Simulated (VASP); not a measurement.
# YHSe: single point with PBE

YHSe:

```
CELL_PARAMETERS angstrom
3.84093 0.00000 0.00000
-1.92047 3.32634 0.00000
0.00000 0.00000 3.91555
ATOMIC_POSITIONS crystal
Y 0.00000 0.00000 0.00000
H 0.33333 0.66667 0.00000
Se 0.66667 0.33333 0.50000
```

The cell comes from a database or a generator and needn't be the stable form of this composition.

```json
{"Program": "VASP 6.6.1", "Task": "single point", "Functional": "PBE", "Potentials or basis": "VASP PAW PBE potentials, release 64 (Y_sv, H, Se)", "Cutoff": "520 eV", "k mesh": "6 × 6 × 4", "Occupations": "gaussian, width 0.1 eV", "Spin": "no spin polarisation"}
```

| Property | Result |
| --- | --- |
| Pressure | 0.2 GPa |
| Band gap on the k mesh | 1.54 eV, indirect (least direct gap 1.91 eV) |

Levels at points of the mesh, in eV from the valence-band top:
```csv
k point,band 6,band 7,band 8,band 9,band 10,band 11,band 12,band 13
"(0.00, 0.00, 0.00)",-3.53,-1.59,-1.45,-1.45,1.54,3.89,3.89,4.08
"(0.50, 0.00, 0.00)",-5.19,-2.27,-2.06,-1.36,2.79,3.44,4.42,4.59
"(0.00, 0.00, 0.50)",-6.19,-1.05,-1.05,0.00,1.91,1.91,3.82,3.82
"(0.50, 0.00, 0.50)",-3.81,-3.54,-3.11,-2.20,3.73,4.92,5.01,5.97
```

Wall time 22 s on 1 thread of Intel(R) Xeon(R) Platinum 8559C (Emerald Rapids) (shared host), peak memory 0.18 GiB.

A k mesh can miss the band edges.
